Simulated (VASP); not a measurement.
# LiMg3 (P1) in VASP: notebook

One crystal, LiMg3, is run at these levels: PBEsol; tasks: single point.

All numbers are computed with VASP 6.6.1; they aren't measurements. Logs are shortened: lines on timing, memory, paths and dates and some standing lists are left out, and cuts for length are marked.

## (1) The structure

The typed cell holds 4 atoms: a = 3.141 Å, b = 3.141 Å, c = 10.105 Å, α = 90.00°, β = 90.00°, γ = 120.00°.

The cell comes from a database or a generator and needn't be the stable form of this composition.

## (2) Single point, PBEsol

INCAR reads:

```
SYSTEM = LiMg3
ALGO = Normal ; EDIFF = 1E-6
ENCUT = 520 ; GGA = PS
ISIF = 2 ; ISMEAR = 1
LASPH = .TRUE. ; LCHARG = .FALSE.
LREAL = .FALSE. ; LWAVE = .FALSE.
NBANDS = 12 ; NELM = 80
PREC = Accurate ; SIGMA = 0.1
```

KPOINTS reads:

```
k-points
0
G
  6 6 2
  0 0 0
```

POSCAR reads:

```
LiMg3
1.0
    3.1409176196      0.0000000000      0.0000000000
   -1.5704638015      2.7201212937      0.0000000000
    0.0000000000      0.0000000000     10.1047024728
Li Mg
1 3
Direct
    0.5959100000      0.2683800000      0.4980000000
    0.6963500000      0.3240200000      0.0163100000
    0.0367300000      0.0347500000      0.7625200000
    0.9465300000      0.9790200000      0.2258800000
```

Potentials or basis: VASP PAW PBE potentials, release 64 (Li_sv, Mg).

On the command line:

```bash
$ cat potpaw_PBE.64/Li_sv/POTCAR potpaw_PBE.64/Mg/POTCAR > POTCAR
$ mpirun -np 1 vasp_std > vasp.out
```

OUTCAR:

```text
SYSTEM = LiMg3
   EDIFF = 1E-6
   ENCUT = 520
   GGA = PS
   ISIF = 2
   ISMEAR = 1
   LASPH = .TRUE.
   LREAL = .FALSE.
   NELM = 80
   PREC = Accurate

 ion  position               nearest neighbor table
   1  0.596  0.268  0.498-   3 3.08
   2  0.696  0.324  0.016-   4 2.67   4 2.78   4 2.94   3 3.08   3 3.13   3 3.21
   3  0.037  0.035  0.763-   1 3.08   2 3.08   2 3.13   2 3.21
   4  0.947  0.979  0.226-   2 2.67   2 2.78   2 2.94

  LATTYP: Found a hexagonal cell.
 ALAT       =     3.1409176196
 C/A-ratio  =     3.2171179561

  Lattice vectors:

 A1 = (   3.1409176196,   0.0000000000,   0.0000000000)
 A2 = (  -1.5704638015,   2.7201212937,   0.0000000000)
 A3 = (   0.0000000000,   0.0000000000,  10.1047024728)

Analysis of symmetry for initial positions (statically):
=====================================================================
 Subroutine PRICEL returns:
 Original cell was already a primitive cell.

 Routine SETGRP: Setting up the symmetry group for a
 hexagonal supercell.

 Subroutine GETGRP returns: Found  1 space group operations
 (whereof  1 operations were pure point group operations)
 out of a pool of 24 trial point group operations.

The static configuration has the point symmetry C_1 .

Analysis of symmetry for dynamics (positions and initial velocities):
=====================================================================
 Subroutine PRICEL returns:
 Original cell was already a primitive cell.

 Routine SETGRP: Setting up the symmetry group for a
 hexagonal supercell.

 Subroutine GETGRP returns: Found  1 space group operations
 (whereof  1 operations were pure point group operations)
 out of a pool of 24 trial point group operations.

The dynamic configuration has the point symmetry C_1 .

 Subroutine INISYM returns: Found  1 space group operations
 (whereof  1 operations are pure point group operations),
 and found     1 'primitive' translations

----------------------------------------------------------------------------------------

                                     Primitive cell

  volume of cell :      86.3313

  direct lattice vectors                    reciprocal lattice vectors
     3.140917620  0.000000000  0.000000000     0.318378296  0.183815917  0.000000000
    -1.570463802  2.720121294  0.000000000     0.000000000  0.367630665  0.000000000
     0.000000000  0.000000000 10.104702473     0.000000000  0.000000000  0.098963824
[... 94 lines left out ...]
   ISIF   =      2    stress and relaxation
   ISYM   =      2    0-nonsym 1-usesym 2-fastsym
   POTIM  = 0.5000    time-step for ionic-motion
   TEBEG  =    0.0;   TEEND  =   0.0 temperature during run
   PSTRESS=    0.0 pullay stress
   NELECT =       9.0000    total number of electrons
   NUPDOWN=      -1.0000    fix difference up-down
   EMIN   =  10.00;   EMAX   =-10.00  energy-range for DOS
   EFERMI =   0.00;   METHOD = LEGACY
   ISMEAR =     1;   SIGMA  =   0.10  broadening in eV -4-tet -1-fermi 0-gaus
   EFERMI_NEDOS =   21; number of points for ismear=-14 and -15
   IALGO  =     38    algorithm
   IMIX   =      4    mixing-type and parameters
     AMIX     =   0.40;   BMIX     =  1.00
     AMIX_MAG =   1.60;   BMIX_MAG =  1.00
  volume/ion in A,a.u.               =      21.58       145.65
  Fermi-wavevector in a.u.,A,eV,Ry     =   0.770489  1.456012  8.077135  0.593653
  Thomas-Fermi vector in A             =   1.871703
   LORBIT       =      0    0 simple, 1 ext, 2 COOP (PROOUT), +10 PAW based schemes
   GGA     = PS    functional components
   LHFCALC =     F    Hartree Fock is set to
   AEXX    =    0.0000 exact exchange contribution
   IVDW    =     0    specifies the selected vdW correction
   LEPSILON=     F    determine dielectric tensor
   LRPA    =     F    only Hartree local field effects (RPA)
 non-spin polarized calculation
 Methfessel and Paxton  Order N= 1 SIGMA  =   0.10
  energy-cutoff  :      520.00
  volume of cell :       86.33
 maximum number of plane-waves:      2348
   NGX = 11   NGY = 11   NGZ = 37

 number of electron       8.9999998 magnetization

 Free energy of the ion-electron system (eV)
  ---------------------------------------------------
  ext. energy  EPLUGINS =         0.00000000
  ---------------------------------------------------
  free energy    TOTEN  =        -6.82660578 eV

  energy without entropy =       -6.82485357  energy(sigma->0) =       -6.82602171

 E-fermi :   2.2543     XC(G=0):  -8.2513

 val. band max:        2.2290604598   @ k =   0.5000   0.0000   0.0000
 cond. band min:       2.2742105767   @ k =   0.3333   0.1667   0.0000
 fundamental gap:      0.0451501170
 Fermi energy:         2.2542995177

 k-point     1 :       0.0000    0.0000    0.0000
  band No.  band energies     occupation
      1     -43.8567      2.00000
      2      -4.7244      2.00000
      3      -3.2342      2.00000
      4      -1.7061      2.00000
      5       1.1008      2.00000
      6       2.3975     -0.06108
      7       7.9229      0.00000
      8       8.7105      0.00000
      9      13.3722      0.00000
     10      13.4667      0.00000
     11      13.4956      0.00000
     12      13.5552      0.00000
[... 331 lines left out ...]
 k-point    24 :      -0.1667    0.1667    0.5000
  band No.  band energies     occupation
      1     -43.8544      2.00000
      2      -4.1363      2.00000
      3      -2.8516      2.00000
      4      -0.4866      2.00000
      5       0.2785      2.00000
      6       4.9515      0.00000
      7       5.4237      0.00000
      8       8.7589      0.00000
      9       9.7976      0.00000
     10      11.2850      0.00000
     11      11.4175      0.00000
     12      11.8493      0.00000

 [... further k-points ...]
[... 5 lines left out ...]
  --------------------------------------------------------------------------------------
  -------------------------------------------------------------------------------------
  Total        1.4339045      0.9547894      1.2718391     -0.2574335     -0.0173024      0.3588447
  in kB       26.6110769     17.7194339     23.6033918     -4.7775723     -0.3211057      6.6596089
  external PRESSURE =      22.6446342 kB  Pullay stress =       0.0000000 kB

 VOLUME and BASIS-vectors are now :
 -----------------------------------------------------------------------------
  energy-cutoff  :      520.00
  volume of cell :       86.33
      direct lattice vectors                 reciprocal lattice vectors
     3.140917620  0.000000000  0.000000000     0.318378296  0.183815917  0.000000000
    -1.570463802  2.720121294  0.000000000     0.000000000  0.367630665  0.000000000
     0.000000000  0.000000000 10.104702473     0.000000000  0.000000000  0.098963824

 POSITION                                       TOTAL-FORCE (eV/Angst)
 -----------------------------------------------------------------------------------
      1.45022      0.73003      5.03214         0.045413      0.048683     -0.034499
      1.67832      0.88137      0.16481        -0.279418      0.073262     -1.194780
      0.06079      0.09452      7.70504        -0.027494     -0.080128     -0.214493
      1.43546      2.66305      2.28245         0.261500     -0.041817      1.443772
 -----------------------------------------------------------------------------------
    total drift:                                0.000030      0.000028      0.000536

  FREE ENERGIE OF THE ION-ELECTRON SYSTEM (eV)
  ---------------------------------------------------
  free  energy   TOTEN  =        -6.8266057821 eV

  energy  without entropy=       -6.8248535709  energy(sigma->0) =       -6.82602171
```

stdout:

```text
POSCAR found type information on POSCAR LiMg
 POSCAR found :  2 types and       4 ions
 scaLAPACK will be used
 -----------------------------------------------------------------------------
|                                                                             |
|                                                                             |
|     You enforced a specific xc type in the INCAR file but a different       |
|     I HOPE YOU KNOW WHAT YOU ARE DOING!                                     |
|                                                                             |
 -----------------------------------------------------------------------------

 LDA part: xc-table for (Slater+PW92), standard interpolation
 POSCAR, INCAR and KPOINTS ok, starting setup
 FFT: planning ... GRIDC
 FFT: planning ... GRID_SOFT
 FFT: planning ... GRID
 WAVECAR not read
 entering main loop
```

It took 87 s on 1 thread of AMD EPYC 7R13, shared host; peak memory 0.19 GiB.

Results:

| Item | Value |
| --- | --- |
| Free energy | -6.8266 eV |
| Largest force | 1.468 eV/Å |
| Band gap on the k mesh | none (metal or under the smearing width) |

Forces in eV/Å, atoms in the order of the input:
```
Li   0.045  0.049 -0.034
Mg  -0.279  0.073 -1.195
Mg  -0.027 -0.080 -0.214
Mg   0.262 -0.042  1.444
```

Levels at points of the mesh, in eV from the Fermi level:
```tsv
k point	band 1	band 2	band 3	band 4	band 5	band 6	band 7	band 8	band 9
(0.00, 0.00, 0.00)	-46.11	-6.98	-5.49	-3.96	-1.15	0.14	5.67	6.46	11.12
(0.50, 0.00, 0.00)	-46.10	-2.14	-1.99	-0.95	-0.25	-0.03	1.22	3.35	3.80
(0.00, 0.50, 0.00)	-46.10	-2.14	-2.00	-0.93	-0.26	0.04	1.22	3.24	3.89
(0.50, 0.50, 0.00)	-46.10	-2.14	-2.02	-0.97	-0.24	0.02	1.26	3.32	3.81
(0.00, 0.00, 0.50)	-46.11	-6.95	-5.65	-3.29	-2.44	2.21	2.80	9.71	10.47
(0.50, 0.00, 0.50)	-46.10	-2.10	-1.96	-1.01	-0.83	1.30	1.48	1.81	2.73
(0.00, 0.50, 0.50)	-46.10	-2.08	-1.99	-1.11	-0.65	1.32	1.56	1.73	2.60
(0.50, 0.50, 0.50)	-46.10	-2.08	-2.01	-1.09	-0.72	1.33	1.57	1.77	2.68
```

Caveat: the k mesh is coarse (spacing up to 0.38 Å⁻¹), so the values aren't converged; the cutoff is under 1.25 times the usual one of these potentials, so pressure, stress and relaxed cells hold a basis-set (Pulay) error; the PAW data sets were made with another functional, which shifts forces and pressure a little.

[end of part 1 of 2]
